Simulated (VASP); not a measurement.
# ScPd (Pm-3m) in VASP: notebook

Runs on ScPd. Level: r2SCAN. Tasks: single point, relaxation of cell and atoms.

Everything below comes from runs of VASP 6.6.1. Logs are shortened: lines on timing, memory, paths and dates and some standing lists are left out, and cuts for length are marked.

## (1) The cell of the first run

Symmetry: Pm-3m, No. 221, cubic system. The conventional cell has a = 3.296 Å, b = 3.296 Å, c = 3.296 Å, α = 90.00°, β = 90.00°, γ = 90.00°. Within 3.8 Å of Sc (site symmetry m-3m) lie 8 Pd at 2.85 Å and 6 Sc at 3.30 Å. Pd (site symmetry m-3m) has 8 Sc at 2.85 Å and 6 Pd at 3.30 Å within 3.8 Å.

## (2) Single point, r2SCAN

File POSCAR:

```
ScPd
1.0
    3.2957502985      0.0000000000      0.0000000000
    0.0000000000      3.2957502985      0.0000000000
    0.0000000000      0.0000000000      3.2957502985
Sc Pd
1 1
Direct
    0.5000000000      0.5000000000      0.5000000000
    0.0000000000      0.0000000000      0.0000000000
```

File INCAR.step1:

```
ALGO     = Normal         # electronic algorithm
EDIFF    = 1E-4           # SCF threshold, eV
ENCUT    = 520            # plane-wave cutoff, eV
GGA      = PE             # functional
ISMEAR   = -1             # smearing method
LASPH    = T              # aspherical terms in the spheres
LCHARG   = F              # write CHGCAR
LREAL    = F              # projectors in reciprocal space
LWAVE    = T              # write WAVECAR
NBANDS   = 18             # bands
NELM     = 80             # most SCF steps
PREC     = Accurate       # precision mode
SIGMA    = 0.1            # smearing width, eV
```

File INCAR.step2:

```
ALGO     = Normal         # electronic algorithm
EDIFF    = 1E-6           # SCF threshold, eV
ENCUT    = 520            # plane-wave cutoff, eV
ISIF     = 2              # what is computed and relaxed
ISMEAR   = -1             # smearing method
ISTART   = 1            
LASPH    = T              # aspherical terms in the spheres
LCHARG   = T              # write CHGCAR
LELF     = T              # ELF
LMIXTAU  = T            
LREAL    = F              # projectors in reciprocal space
LVHAR    = T            
LWAVE    = F              # write WAVECAR
METAGGA  = R2SCAN         # meta-GGA
NBANDS   = 18             # bands
NELM     = 80             # most SCF steps
PREC     = Accurate       # precision mode
SIGMA    = 0.1            # smearing width, eV
```

File KPOINTS:

```
k-points
0
Gamma
  12 12 12
```

Potentials or basis: VASP PAW PBE potentials, release 64 (Sc_sv, Pd).

Launch:

```console
$ cat potpaw_PBE.64/Sc_sv/POTCAR potpaw_PBE.64/Pd/POTCAR > POTCAR
$ cp INCAR.step1 INCAR
$ mpirun -np 1 vasp_std > vasp.out
$ cp INCAR.step2 INCAR
$ mpirun -np 1 vasp_std > vasp.out
```

OUTCAR:

```text
EDIFF = 1E-6
   ENCUT = 520
   ISIF = 2
   ISMEAR = -1
   ISTART = 1
   LASPH = T
   LREAL = F
   METAGGA = R2SCAN
   NELM = 80
   PREC = Accurate

 ion  position               nearest neighbor table
   1  0.500  0.500  0.500-   2 2.85   2 2.85   2 2.85   2 2.85   2 2.85   2 2.85   2 2.85   2 2.85

   2  0.000  0.000  0.000-   1 2.85   1 2.85   1 2.85   1 2.85   1 2.85   1 2.85   1 2.85   1 2.85

  LATTYP: Found a simple cubic cell.
 ALAT       =     3.2957502985

  Lattice vectors:

 A1 = (   3.2957502985,   0.0000000000,   0.0000000000)
 A2 = (   0.0000000000,   3.2957502985,   0.0000000000)
 A3 = (   0.0000000000,   0.0000000000,   3.2957502985)

Analysis of symmetry for initial positions (statically):
=====================================================================
 Subroutine PRICEL returns:
 Original cell was already a primitive cell.

 Routine SETGRP: Setting up the symmetry group for a
 simple cubic supercell.

 Subroutine GETGRP returns: Found 48 space group operations
 (whereof 48 operations were pure point group operations)
 out of a pool of 48 trial point group operations.

The static configuration has the point symmetry O_h .

Analysis of symmetry for dynamics (positions and initial velocities):
=====================================================================
 Subroutine PRICEL returns:
 Original cell was already a primitive cell.

 Routine SETGRP: Setting up the symmetry group for a
 simple cubic supercell.

 Subroutine GETGRP returns: Found 48 space group operations
 (whereof 48 operations were pure point group operations)
 out of a pool of 48 trial point group operations.

The dynamic configuration has the point symmetry O_h .

 Subroutine INISYM returns: Found 48 space group operations
 (whereof 48 operations are pure point group operations),
 and found     1 'primitive' translations

----------------------------------------------------------------------------------------

                                     Primitive cell

  volume of cell :      35.7983

  direct lattice vectors                    reciprocal lattice vectors
     3.295750298  0.000000000  0.000000000     0.303421045  0.000000000  0.000000000
     0.000000000  3.295750298  0.000000000     0.000000000  0.303421045  0.000000000
     0.000000000  0.000000000  3.295750298     0.000000000  0.000000000  0.303421045

  length of vectors
     3.295750298  3.295750298  3.295750298     0.303421045  0.303421045  0.303421045

  position of ions in fractional coordinates (direct lattice)
     0.500000000  0.500000000  0.500000000
     0.000000000  0.000000000  0.000000000

  ion indices of the primitive-cell ions
   primitive index   ion index
                 1           1
                 2           2

----------------------------------------------------------------------------------------

 KPOINTS: k-points

Automatic generation of k-mesh.
 Grid dimensions read from file:
 generate k-points for:   12   12   12

 Generating k-lattice:

  Cartesian coordinates                     Fractional coordinates (reciprocal lattice)
     0.025285087  0.000000000  0.000000000     0.083333333  0.000000000  0.000000000
     0.000000000  0.025285087  0.000000000     0.000000000  0.083333333  0.000000000
     0.000000000  0.000000000  0.025285087     0.000000000  0.000000000  0.083333333

  Length of vectors
     0.025285087  0.025285087  0.025285087

  Shift w.r.t. Gamma in fractional coordinates (k-lattice)
     0.000000000  0.000000000  0.000000000

 Subroutine IBZKPT returns following result:
 ===========================================

 Found     84 irreducible k-points:

 Following reciprocal coordinates:
            Coordinates               Weight
  0.000000  0.000000  0.000000      1.000000
  0.083333  0.000000  0.000000      6.000000
  0.166667  0.000000  0.000000      6.000000
  0.250000  0.000000  0.000000      6.000000
  0.333333  0.000000  0.000000      6.000000
  0.416667  0.000000  0.000000      6.000000
[... 16 lines left out ...]
  0.333333  0.333333  0.000000     12.000000
  0.416667  0.333333  0.000000     24.000000
 [... further k-points ...]
   k-points           NKPTS =     84   k-points in BZ     NKDIM =     84   number of bands    NBANDS=     18
   number of dos      NEDOS =    301   number of ions     NIONS =      2
   total plane-waves  NPLWV =  21952
   dimension x,y,z NGX =    28 NGY =   28 NGZ =   28
   dimension x,y,z NGXF=    56 NGYF=   56 NGZF=   56
   ions per type =               1   1
   NGX,Y,Z   is equivalent  to a cutoff of  14.12, 14.12, 14.12 a.u.
   NGXF,Y,Z  is equivalent  to a cutoff of  28.25, 28.25, 28.25 a.u.
 SYSTEM =  unknown system
   PREC   = accura    normal or accurate (medium, high low for compatibility)
   ISTART =      1    job   : 0-new  1-cont  2-samecut
   ICHARG =      0    charge: 1-file 2-atom 10-const
   ISPIN  =      1    spin polarized calculation?
   LNONCOLLINEAR =      F non collinear calculations
   LSORBIT =      F    spin-orbit coupling
   LASPH  =      T    aspherical Exc in radial PAW
   ENCUT  =  520.0 eV  38.22 Ry    6.18 a.u.   6.13  6.13  6.13*2*pi/ulx,y,z
   NELM   =     80;   NELMIN=  2; NELMDL=  0     # of ELM steps
   EDIFF  = 0.1E-05   stopping-criterion for ELM
   LREAL  =      F    real-space projection
   EDIFFG = 0.1E-04   stopping-criterion for IOM
   NSW    =      0    number of steps for IOM
   IBRION =     -1    ionic relax: 0-MD 1-quasi-New 2-CG
   NFREE  =      0    steps in history (QN), initial steepest desc. (CG)
   ISIF   =      2    stress and relaxation
   ISYM   =      2    0-nonsym 1-usesym 2-fastsym
   POTIM  = 0.5000    time-step for ionic-motion
   TEBEG  =    0.0;   TEEND  =   0.0 temperature during run
   PSTRESS=    0.0 pullay stress
   NELECT =      21.0000    total number of electrons
   NUPDOWN=      -1.0000    fix difference up-down
   EMIN   =  10.00;   EMAX   =-10.00  energy-range for DOS
   EFERMI =   0.00;   METHOD = LEGACY
   ISMEAR =    -1;   SIGMA  =   0.10  broadening in eV -4-tet -1-fermi 0-gaus
   EFERMI_NEDOS =   21; number of points for ismear=-14 and -15
   IALGO  =     38    algorithm
   IMIX   =      4    mixing-type and parameters
     AMIX     =   0.40;   BMIX     =  1.00
     AMIX_MAG =   1.60;   BMIX_MAG =  1.00
  volume/ion in A,a.u.               =      17.90       120.79
  Fermi-wavevector in a.u.,A,eV,Ry     =   1.370441  2.589758 25.553212  1.878108
  Thomas-Fermi vector in A             =   2.496227
   LORBIT       =      0    0 simple, 1 ext, 2 COOP (PROOUT), +10 PAW based schemes
   METAGGA = R2SCAN    functional components
   LHFCALC =     F    Hartree Fock is set to
   AEXX    =    0.0000 exact exchange contribution
   IVDW    =     0    specifies the selected vdW correction
   LEPSILON=     F    determine dielectric tensor
   LRPA    =     F    only Hartree local field effects (RPA)
 non-spin polarized calculation
  energy-cutoff  :      520.00
  volume of cell :       35.80
 maximum number of plane-waves:       992
 NGX is ok and might be reduce to    28
   NGX = 13   NGY = 13   NGZ = 13

 number of electron      21.0000002 magnetization

 Free energy of the ion-electron system (eV)
  ---------------------------------------------------
  ext. energy  EPLUGINS =         0.00000000
  ---------------------------------------------------
  free energy    TOTEN  =       -36.18529838 eV

  energy without entropy =      -36.14218673  energy(sigma->0) =      -36.16374256

 E-fermi :   7.3425     XC(G=0): -12.5557

 val. band max:        7.2992874573   @ k =   0.4167   0.3333   0.2500
 cond. band min:       7.3544253698   @ k =   0.5000   0.4167   0.2500
 fundamental gap:      0.0551379125
 Fermi energy:         7.3425493714

 k-point     1 :       0.0000    0.0000    0.0000
  band No.  band energies     occupation
      1     -44.7315      2.00000
      2     -22.2868      2.00000
      3     -22.2868      2.00000
      4     -22.2868      2.00000
      5       0.2354      2.00000
      6       2.4513      2.00000
[... 10 lines left out ...]
     17      15.2269      0.00000
     18      15.2269      0.00000

 k-point     2 :       0.0833    0.0000    0.0000
  band No.  band energies     occupation
      1     -44.7302      2.00000
      2     -22.3013      2.00000
      3     -22.2859      2.00000
      4     -22.2859      2.00000
      5       0.3593      2.00000
      6       2.4916      2.00000
[... 10 lines left out ...]
     17      15.5807      0.00000
     18      15.5807      0.00000

 k-point     3 :       0.1667    0.0000    0.0000
  band No.  band energies     occupation
      1     -44.7267      2.00000
      2     -22.3406      2.00000
      3     -22.2835      2.00000
      4     -22.2835      2.00000
      5       0.7190      2.00000
      6       2.6060      2.00000
[... 10 lines left out ...]
     17      16.4872      0.00000
     18      16.4872      0.00000

 k-point     4 :       0.2500    0.0000    0.0000
  band No.  band energies     occupation
      1     -44.7218      2.00000
      2     -22.3938      2.00000
      3     -22.2802      2.00000
      4     -22.2802      2.00000
      5       1.2711      2.00000
      6       2.7745      2.00000
[... 10 lines left out ...]
     17      17.7179      0.00000
     18      17.7179      0.00000

 k-point     5 :       0.3333    0.0000    0.0000
  band No.  band energies     occupation
      1     -44.7170      2.00000
      2     -22.4466      2.00000
      3     -22.2769      2.00000
      4     -22.2769      2.00000
      5       1.9106      2.00000
      6       2.9605      2.00000
[... 10 lines left out ...]
     17      19.1338      0.00000
     18      19.1338      0.00000

 k-point     6 :       0.4167    0.0000    0.0000
  band No.  band energies     occupation
      1     -44.7134      2.00000
      2     -22.4849      2.00000
      3     -22.2745      2.00000
      4     -22.2745      2.00000
      5       2.4236      2.00000
      6       3.1110      2.00000
[... 307 lines left out ...]
 k-point    21 :       0.4167    0.2500    0.0000
  band No.  band energies     occupation
      1     -44.7050      2.00000
      2     -22.4674      2.00000
      3     -22.3701      2.00000
      4     -22.2640      2.00000
      5       2.5647      2.00000
      6       2.9178      2.00000
[... 10 lines left out ...]
     17      16.4139      0.00000
     18      18.7359      0.00000

 k-point    22 :       0.5000    0.2500    0.0000
  band No.  band energies     occupation
      1     -44.7037      2.00000
      2     -22.4805      2.00000
      3     -22.3685      2.00000
      4     -22.2629      2.00000
      5       2.6729      2.00000
      6       2.8549      2.00000
[... 10 lines left out ...]
     17      16.9803      0.00000
     18      18.0596      0.00000

 k-point    23 :       0.3333    0.3333    0.0000
  band No.  band energies     occupation
      1     -44.7039      2.00000
      2     -22.4276      2.00000
      3     -22.4188      2.00000
      4     -22.2623      2.00000
      5       2.4356      2.00000
      6       2.8351      2.00000
[... 10 lines left out ...]
     17      15.2731      0.00000
     18      18.5772      0.00000

 k-point    24 :       0.4167    0.3333    0.0000
  band No.  band energies     occupation
      1     -44.7007      2.00000
      2     -22.4586      2.00000
      3     -22.4174      2.00000
      4     -22.2588      2.00000
      5       2.5042      2.00000
      6       2.6930      2.00000
[... 10 lines left out ...]
     17      15.5620      0.00000
     18      17.4942      0.00000

 [... further k-points ...]

------------------------ aborting loop because EDIFF is reached ----------------------------------------

  FORCE on cell =-STRESS in cart. coord.  units (eV):
  Direction    XX          YY          ZZ          XY          YZ          ZX
  --------------------------------------------------------------------------------------
  -------------------------------------------------------------------------------------
  Total        0.1140803      0.1140803      0.1140803      0.0000000      0.0000000      0.0000000
  in kB        5.1057379      5.1057379      5.1057379      0.0000000      0.0000000      0.0000000
  external PRESSURE =       5.1057379 kB  Pullay stress =       0.0000000 kB

 VOLUME and BASIS-vectors are now :
 -----------------------------------------------------------------------------
  energy-cutoff  :      520.00
  volume of cell :       35.80
      direct lattice vectors                 reciprocal lattice vectors
     3.295750298  0.000000000  0.000000000     0.303421045  0.000000000  0.000000000
     0.000000000  3.295750298  0.000000000     0.000000000  0.303421045  0.000000000
     0.000000000  0.000000000  3.295750298     0.000000000  0.000000000  0.303421045

 POSITION                                       TOTAL-FORCE (eV/Angst)
 -----------------------------------------------------------------------------------
      1.64788      1.64788      1.64788         0.000000      0.000000      0.000000
      0.00000      0.00000      0.00000         0.000000      0.000000      0.000000
 -----------------------------------------------------------------------------------
    total drift:                               -0.000000      0.000000      0.000000

  FREE ENERGIE OF THE ION-ELECTRON SYSTEM (eV)
  ---------------------------------------------------
  free  energy   TOTEN  =       -36.1852983777 eV

  energy  without entropy=      -36.1421867347  energy(sigma->0) =      -36.16374256
```

It took 88 s on 1 thread of Intel Xeon 6975P-C (Granite Rapids), shared host; peak memory 0.21 GiB.

Results:

```
Free energy            : -36.1853 eV
Pressure               : 0.5 GPa
Band gap on the k mesh : zero (an odd number of electrons rules out a gap without spin polarisation)
```

Caveat: the PAW data sets were made with another functional, which shifts forces and pressure a little.

(Continued in part 2 of 2.)
